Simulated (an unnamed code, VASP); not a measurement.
# CoO: VASP beside the unnamed code

Wanted: the spread between two codes on one cell, functional and k mesh. The cell is taken from a series of runs on this material, whose earlier steps may have relaxed, scaled, displaced or heated it; both programs get it as it stands.

Program: the unnamed code. Level of theory: plane waves, with VASP 6.6.1 beside it; PBEsol, DFT+U. Results are calculated unless marked as measured.

## (1) The starting structure

It takes space group Fm-3m (No. 225, cubic). Conventional cell: a = 4.263 Å, b = 4.263 Å, c = 4.263 Å, α = 90.00°, β = 90.00°, γ = 90.00°. Nearest to Co lie 6 O at 2.13 Å. O has 6 Co at 2.13 Å nearest. Farther neighbours and most contacts between anions are not listed.

Structure file:

```cif
data_structure
_symmetry_space_group_name_H-M 'Fm-3m'
_symmetry_Int_Tables_number 225
_cell_length_a 4.2630
_cell_length_b 4.2630
_cell_length_c 4.2630
_cell_angle_alpha 90.000
_cell_angle_beta 90.000
_cell_angle_gamma 90.000
_cell_volume 77.47
loop_
_atom_site_label
_atom_site_type_symbol
_atom_site_symmetry_multiplicity
_atom_site_Wyckoff_symbol
_atom_site_fract_x
_atom_site_fract_y
_atom_site_fract_z
_atom_site_occupancy
Co1 Co 4 a 0.00000 0.00000 0.00000 1
O1 O 4 b 0.00000 0.00000 0.50000 1
```

## (2) the unnamed code: single point, PBEsol, DFT+U, pair 1

The unnamed code runs on its default PAW (the set named soft_2) files.

With cell and atoms fixed, the geometry can't cause a difference; cores, projectors, grids and the points listed under the comparison can.

input.yaml

```yaml
crystal:
  lattice:
    - [0.0, -2.1315, -2.1315]
    - [-4.263, 0.0, 0.0]
    - [2.1315, 4.263, -2.1315]
  atoms:
    - { symbol: Co, position: [0.666666667, 0.666666667, 0.333333333], spin: 3.0 }
    - { symbol: Co, position: [0.333333333, 0.333333333, 0.666666667], spin: 3.0 }
    - { symbol: Co, position: [0.0, 0.0, 0.0], spin: -3.0 }
    - { symbol: O, position: [0.666666667, 0.166666667, 0.333333333] }
    - { symbol: O, position: [0.333333333, 0.833333333, 0.666666667] }
    - { symbol: O, position: [0.0, 0.5, 0.0] }
magnetization:
  spin_polarized: true
kpoints:
  mp_grid: { grid: [8, 8, 8] }
hamiltonian:
  xc: pbesol
  hubbard:
    sites:
      - { species: Co, l: d, u_eff: 1.16 }
      - { site: 0, l: d, u_eff: 1.16, starting_ns: [{ spin: up, occupation_matrix: co1_major }, { spin: down, occupation_matrix: co1_minor }] }
      - { site: 1, l: d, u_eff: 1.16, starting_ns: [{ spin: up, occupation_matrix: co1_major }, { spin: down, occupation_matrix: co1_minor }] }
      - { site: 2, l: d, u_eff: 1.16, starting_ns: [{ spin: up, occupation_matrix: co1_minor }, { spin: down, occupation_matrix: co1_major }] }
    projectors: ortho-atomic
    occupation_matrices:
      co1_major:
        matrix:
          - [0.993, 0.0, 0.0, 0.0, 0.0]
          - [0.0, 0.998, 0.0, 0.0, 0.0]
          - [0.0, 0.0, 0.998, 0.0, 0.0]
          - [0.0, 0.0, 0.0, 0.993, 0.0]
          - [0.0, 0.0, 0.0, 0.0, 0.998]
      co1_minor:
        matrix:
          - [0.202, -0.058, -0.058, 0.0, -0.116]
          - [-0.058, 0.666, -0.27, -0.1, 0.27]
          - [-0.058, -0.27, 0.666, 0.1, 0.27]
          - [0.0, -0.1, 0.1, 0.202, 0.0]
          - [-0.116, 0.27, 0.27, 0.0, 0.666]
scf:
  occupations: { method: fermi_dirac, width: 0.05 }
output:
  eigenvalues: true
```

Run with:

```sh
$ dft run input.yaml --threads 4 --pin off --max-ram 8192MiB --backend cpu --events-out ev --progress --plain --runs-dir out
```

Numbers of over 12 decimals in the logs are rounded to 6 here.

What it wrote:

```text
Warning: crystal.symmetry: narrowed to the stabiliser of the occupation matrices — unitary ops 8 → 2; lowered by the specified shells (site 0, l: d), (site 1, l: d), (site 2, l: d); largest admitted image defect 4.4e-16, smallest excluded 4.6e-4 — at a rounding scale rather than a splitting's, so precision (not physics) most likely lowered the group: (i) a fixed point transcribed at too few decimals — re-emit the block at full precision (to 7 decimals or more, rounded to nearest) from a symmetrised source (a converged report's `n_mat` / `n_mat_spinor`) (of a frozen-density pass: in the run whose state it reads); [rest of the remark cut]
Engine: dft, aarch64-unknown-linux-gnu
Pseudopotentials: kind: paw
Pseudopotential: Co, paw, valence charge 17, recommended cutoff 420 eV (normal), Co.paw
Pseudopotential: O, paw, valence charge 6, recommended cutoff 420 eV (normal), O.paw
Functional definition: PBEsol
  exchange = pbesol_x
  correlation = pbesol_c
Crystal: 6 atoms, lattice volume = 58.104 Å³
Basis set: ecut = 420 eV, 1105 PW (Γ)
Bands: 47, of which v1, the nominal top of the filled ones, is band 35 counted from 1 (34 counted from 0)
Symmetry: 2 space group operations
k-points: 260 of 512
Non-local potential: Co, projectors of the file, l = 0: 3, l = 1: 2, l = 2: 3, l = 3: 1
Non-local potential: O, projectors of the file, l = 0: 2, l = 1: 2, l = 2: 1
PAW form: soft (Blöchl's): semilocal exchange-correlation on the pseudo side does not see the compensation charge
PAW frozen core: Co, regenerated for the run's functional, and the local potential with it (the file was generated under x = pbe(κ = 0.804, μ = 0.219515), c = pbe(β = 0.066725))
PAW frozen core: O, regenerated for the run's functional, and the local potential with it (the file was generated under x = pbe(κ = 0.804, μ = 0.219515), c = pbe(β = 0.066725))
PAW one-centre angular grid: Co, 590 points (default); XC on 64 Gauss nodes
PAW one-centre angular grid: O, 110 points (default); XC on 64 Gauss nodes
Initial density: superposition of atomic densities (chi_scale 0.1, normalization cell, long waves kept (reshape's long-wave potential 0.00 eV rms))
Starting moments: Σ|m| = 9 μB on 3 of 6 sites
Initial wavefunctions: pseudopotential atomic-orbital guess
Functional: x = pbesol(κ = 0.804, μ = 0.123457), c = pbesol(β = 0.046)
SCF iter   1: F=—  HF=-16962.003958 eV  |F-HF|=—  |Δ(HF+E_count)|=         —  Δρ=3.10e-1 (↑2.31e-1 ↓3.10e-1)  dr2=9.18e1  dr2_m=1.42e1  M=1.207 μB ∫|m|=3.751 μB  β_m=0.30  ethr=3.10e-3  ⟨swp⟩=5.3  Hψ=80761  notcnv=0  defer=55
preconditioner: auto → Kerker (q_TF=auto, 2.808 Å⁻¹)  [metal: Δε(μ)=0.003 eV  Ē_g=12.130 eV  σ=0.050 eV  W_gap=0.02  n_scr=20 (ndim 8)  ℏωp=32.7 eV  f_vac=0.000  D(μ)=7.84/eV (n_scr^D=118)]
spin=Collinear: Kerker preconditioning applied to the charge; magnetization (m = ρ↑ − ρ↓) channel mixes plain (no charge-response kernel on spin).
SCF iter   2: F=—  HF=-16955.482555 eV  |F-HF|=—  |Δ(HF+E_count)|=    6.52e0  Δρ=1.10e-1 (↑8.46e-2 ↓1.10e-1)  dr2=5.36e0  dr2_m=1.98e0  M=2.997 μB ∫|m|=8.171 μB  β_m=1.00  ethr=3.10e-3  ⟨swp⟩=3.0  Hψ=58679  notcnv=0  defer=2130
SCF iter   3: F=—  HF=-16954.715282 eV  |F-HF|=—  |Δ(HF+E_count)|=   7.67e-1  Δρ=4.43e-2 (↑4.43e-2 ↓4.37e-2)  dr2=1.41e0  dr2_m=6.12e-3  M=2.995 μB ∫|m|=8.154 μB  β_m=0.30  ethr=3.10e-3  ⟨swp⟩=3.2  Hψ=50291  notcnv=0  defer=2127
SCF iter   4: F=—  HF=-16955.540456 eV  |F-HF|=—  |Δ(HF+E_count)|=   8.25e-1  Δρ=4.54e-2 (↑3.19e-2 ↓4.54e-2)  dr2=1.88e0  dr2_m=1.42e-1  M=2.747 μB ∫|m|=7.627 μB  β_m=0.30  ethr=2.04e-3  ⟨swp⟩=3.0  Hψ=49498  notcnv=0  defer=2225
Mixer restart at iter 4: flushing history
spin-set hold released at iteration 4 (site moments contracting): the magnetisation degrees of freedom join the quasi-Newton model from the next iteration; the mixer history was flushed
SCF iter   5: F=—  HF=-16955.331441 eV  |F-HF|=—  |Δ(HF+E_count)|=   2.09e-1  Δρ=1.16e-2 (↑8.45e-3 ↓1.16e-2)  dr2=3.29e-2  dr2_m=2.58e-2  M=2.966 μB ∫|m|=8.079 μB  β_m=0.33  ethr=2.04e-3  ⟨swp⟩=2.0  Hψ=37544  notcnv=0  defer=2446
SCF iter   6: F=—  HF=-16955.462027 eV  |F-HF|=—  |Δ(HF+E_count)|=   1.31e-1  Δρ=8.97e-3 (↑6.98e-3 ↓8.97e-3)  dr2=2.82e-2  dr2_m=1.76e-2  M=2.984 μB ∫|m|=8.127 μB  β_m=0.56  ethr=4.77e-5  ⟨swp⟩=2.0  Hψ=42263  notcnv=0  defer=2446
SCF iter   7: F=—  HF=-16955.586622 eV  |F-HF|=—  |Δ(HF+E_count)|=   1.25e-1  Δρ=3.36e-3 (↑1.62e-3 ↓3.36e-3)  dr2=5.29e-3  dr2_m=1.51e-3  M=2.997 μB ∫|m|=8.171 μB  β_m=0.64  ethr=4.09e-5  ⟨swp⟩=2.0  Hψ=43736  notcnv=0  defer=2446
SCF iter   8: F=—  HF=-16955.590420 eV  |F-HF|=—  |Δ(HF+E_count)|=   3.80e-3  Δρ=1.39e-3 (↑1.39e-3 ↓9.16e-4)  dr2=1.45e-3  dr2_m=1.47e-4  M=2.998 μB ∫|m|=8.183 μB  β_m=0.64  ethr=7.66e-6  ⟨swp⟩=2.0  Hψ=38713  notcnv=0  defer=2446
SCF iter   9: F=—  HF=-16955.590478 eV  |F-HF|=—  |Δ(HF+E_count)|=   5.78e-5  Δρ=6.26e-4 (↑5.56e-4 ↓6.26e-4)  dr2=3.07e-4  dr2_m=1.80e-5  M=2.998 μB ∫|m|=8.179 μB  β_m=0.77  ethr=2.10e-6  ⟨swp⟩=2.0  Hψ=38522  notcnv=0  defer=2446
[...]
SCF iter  11: F=—  HF=-16955.590566 eV  |F-HF|=—  |Δ(HF+E_count)|=   4.85e-6  Δρ=1.41e-4 (↑1.41e-4 ↓1.14e-4)  dr2=1.27e-5  dr2_m=3.83e-6  M=2.998 μB ∫|m|=8.180 μB  β_m=0.90  ethr=1.31e-7  ⟨swp⟩=2.1  Hψ=31713  notcnv=0  defer=2446
SCF iter  12: F=—  HF=-16955.590570 eV  |F-HF|=—  |Δ(HF+E_count)|=   3.85e-6  Δρ=9.54e-5 (↑9.54e-5 ↓4.57e-5)  dr2=4.41e-6  dr2_m=9.55e-7  M=2.998 μB ∫|m|=8.181 μB  β_m=0.95  ethr=1.84e-8  ⟨swp⟩=2.0  Hψ=33097  notcnv=0  defer=2446
SCF iter  13: F=—  HF=-16955.590574 eV  |F-HF|=—  |Δ(HF+E_count)|=   4.19e-6  Δρ=7.49e-5 (↑7.49e-5 ↓3.45e-5)  dr2=1.53e-6  dr2_m=7.08e-7  M=2.998 μB ∫|m|=8.181 μB  β_m=0.98  ethr=6.40e-9  ⟨swp⟩=2.0  Hψ=37559  notcnv=0  defer=2446
SCF iter  14: F=—  HF=-16955.590577 eV  |F-HF|=—  |Δ(HF+E_count)|=   3.40e-6  Δρ=6.76e-5 (↑6.76e-5 ↓2.63e-5)  dr2=1.61e-6  dr2_m=4.92e-7  M=2.998 μB ∫|m|=8.180 μB  β_m=0.99  ethr=2.21e-9  ⟨swp⟩=2.0  Hψ=39407  notcnv=0  defer=2446
SCF iter  15: F=—  HF=-16955.590582 eV  |F-HF|=—  |Δ(HF+E_count)|=   4.65e-6  Δρ=5.79e-5 (↑5.79e-5 ↓4.57e-5)  dr2=2.66e-6  dr2_m=2.78e-7  M=2.998 μB ∫|m|=8.181 μB  β_m=0.79  ethr=2.21e-9  ⟨swp⟩=2.0  Hψ=40025  notcnv=0  defer=2446
SCF iter  16: F=—  HF=-16955.590585 eV  |F-HF|=—  |Δ(HF+E_count)|=   3.47e-6  Δρ=1.97e-5 (↑1.97e-5 ↓1.14e-5)  dr2=2.28e-7  dr2_m=4.64e-8  M=2.998 μB ∫|m|=8.181 μB  β_m=0.99  ethr=2.21e-9  ⟨swp⟩=2.0  Hψ=39350  notcnv=0  defer=2446
SCF iter  17: F=—  HF=-16955.590586 eV  |F-HF|=—  |Δ(HF+E_count)|=   8.29e-7  Δρ=9.47e-6 (↑9.47e-6 ↓7.99e-6)  dr2=1.07e-7  dr2_m=8.64e-9  M=2.998 μB ∫|m|=8.181 μB  β_m=0.99  ethr=1.45e-10  ⟨swp⟩=8.9  Hψ=99100  notcnv=0
iter 18 met the thresholds in force, and the SCF goes on: an eigenvalue changes by 1.36 meV, over its tolerance of 0.50 meV (output.eigenvalues, Limitations)
SCF iter  18: F=-16955.590586 eV  HF=-16955.590586 eV  |F-HF|=7.64e-8  |Δ(HF+E_count)|=   4.64e-8  Δρ=8.65e-6 (↑8.65e-6 ↓7.51e-6)  dr2=8.46e-8  dr2_m=4.09e-9  M=2.998 μB ∫|m|=8.181 μB  β_m=0.91  ethr=1.45e-10  ⟨swp⟩=3.5  Hψ=59453  notcnv=0
SCF iter  19: F=-16955.590586 eV  HF=-16955.590586 eV  |F-HF|=3.57e-9  |Δ(HF+E_count)|=   2.56e-9  Δρ=3.94e-6 (↑2.97e-6 ↓3.94e-6)  dr2=9.92e-9  dr2_m=1.73e-9  M=2.998 μB ∫|m|=8.181 μB  ethr=1.23e-10  ⟨swp⟩=1.1  Hψ=58412  notcnv=0
SCF 1 converged in 19 iterations: F = -16955.590586 eV  dr2 = 9.92e-9
  greatest PAW one-centre occupation: 1.004 electrons in one spin orbital (limit 2), on the Co atom at site 1 (counted from 0), in its partial waves of l = 1
SCF converged after 19 iterations
an eigenvalue changed by more than its tolerance at an iteration that met the thresholds in force, so the SCF went on 1 time: the last check found none over its tolerance
Magnetization: 2.9982 μB (35.9991 up, 33.0009 down)
Absolute magnetization: 8.1812 μB (∫|ρ↑−ρ↓|, with the PAW one-centre terms)
Spin contamination: 2.7971 ħ² per cell (⟨S²⟩ above its minimum at these occupations)
Per-site moments (μB) at R_I (Å): [(2.490301, 0.879244), (2.490301, 0.879244), (-2.429708, 0.879244), (0.099324, 0.879244), (0.099324, 0.879244), (0.101295, 0.879244)]
Free energy (F): -16955.590586 eV
Harris-Foulkes:  -16955.590586 eV  (|F-HF|=3.57e-9)
Internal energy: -16955.589807 eV  (E = F + TS)
E sigma→0 (E₀):  -16955.590196 eV
Entropy (-TS):   -0.000780 eV (-0.130 meV/atom)
Fermi energy:    13.659931 eV
--- Per-component energies (eV) ---
  E_band       = -932.045967
  E_kinetic    = 1849.700629
  E_local      = -10308.813419  (includes V_loc(G=0)·N_el)
  E_nonlocal   = 1549.360566
  E_hartree    = 4223.549186
  E_xc         = -678.546578
  E_vxc        = -876.471560  (∫ρ·V_xc dr)
  E_hubbard    = 0.828984  (on-site DFT+U / exact-exchange correction)
  E_vhub       = -11.206172  (the Hubbard potential's part of the band-sum identity)
  E_paw        = -4916.152553  (= ΣΔE_a)
  E_vpaw       = -1581.714655  (= ΣTr[D̂ρ^β])
  E_aug_tail   = 0.007454  (compensation charges beyond the density's cutoff)
  E_ewald      = -8676.195198
  E_core_change = 0.671121  (= ΣΔE_core)
  E_smearing   = -0.000780  (= −TS)
  E_closure    = -0.000000  (closes the sum)
  Σ components = -16955.590586   (vs F -16955.590586, Δ=0.00e0)
--- Specified on-site occupations, and those of the state reported ---
  electrons in the specified blocks: 22.1460 specified, 22.1796 found
  site 2 (l=d) ↑: largest change of an orbital's occupation 0.0481; electrons 2.4020 specified, 2.4512 found; spectral distance 0.0638
  site 0 (l=d) ↓: largest change of an orbital's occupation 0.0261; electrons 2.4020 specified, 2.4199 found; spectral distance 0.0358
  site 1 (l=d) ↓: largest change of an orbital's occupation 0.0261; electrons 2.4020 specified, 2.4199 found; spectral distance 0.0358
  site 2 (l=d) ↓: largest change of an orbital's occupation 0.0113; electrons 4.9800 specified, 4.9509 found; spectral distance 0.0154
  site 0 (l=d) ↑: largest change of an orbital's occupation 0.0046; electrons 4.9800 specified, 4.9689 found; spectral distance 0.0066
  site 1 (l=d) ↑: largest change of an orbital's occupation 0.0046; electrons 4.9800 specified, 4.9689 found; spectral distance 0.0066
--- Band table (eV; the first three rows and the last of 520) ---
  k-point 0 ↑: bands = [... 31 lower, 11.5052, 11.7730, 12.6461, 12.8724, 13.0369, 14.0749, 14.6972, 14.8128, ... 8 higher]
  k-point 1 ↑: bands = [... 31 lower, 11.4407, 11.7666, 12.6635, 12.7344, 13.0580, 14.0829, 14.7968, 15.0733, ... 8 higher]
  k-point 2 ↑: bands = [... 31 lower, 11.7275, 11.7533, 12.6696, 12.6744, 13.0613, 14.0989, 14.7656, 15.6383, ... 8 higher]
  k-point 259 ↓: bands = [... 31 lower, 13.1495, 13.1835, 14.3222, 14.5465, 15.0443, 15.9091, 16.2703, 16.4532, ... 8 higher]
Occupation matrices written to <dir>
```

Wall time 34 s (4 threads of Arm Neoverse V2, shared host); peak memory 1.3 GiB.

The column dr2 measures how far the density is from self-consistency, as an energy; F and HF (Harris–Foulkes) agree once it is small.

(Part 1 of 3 ends here.)

[Lines on the potential files, build, host, timing and source positions are cut from VASP's logs without a mark.]

[Logs are printed without paths, hosts, clocks, repeated set-up lines and the standing remarks that a program may print on its own settings, such as how far it seeks lower states.]

[Hosts, paths, dates, database ids (printed as entryN), source tags and the programs' standing remarks are cut or masked in the printed files.]

[VASP runs that did not converge can be left out without a line of their own.]
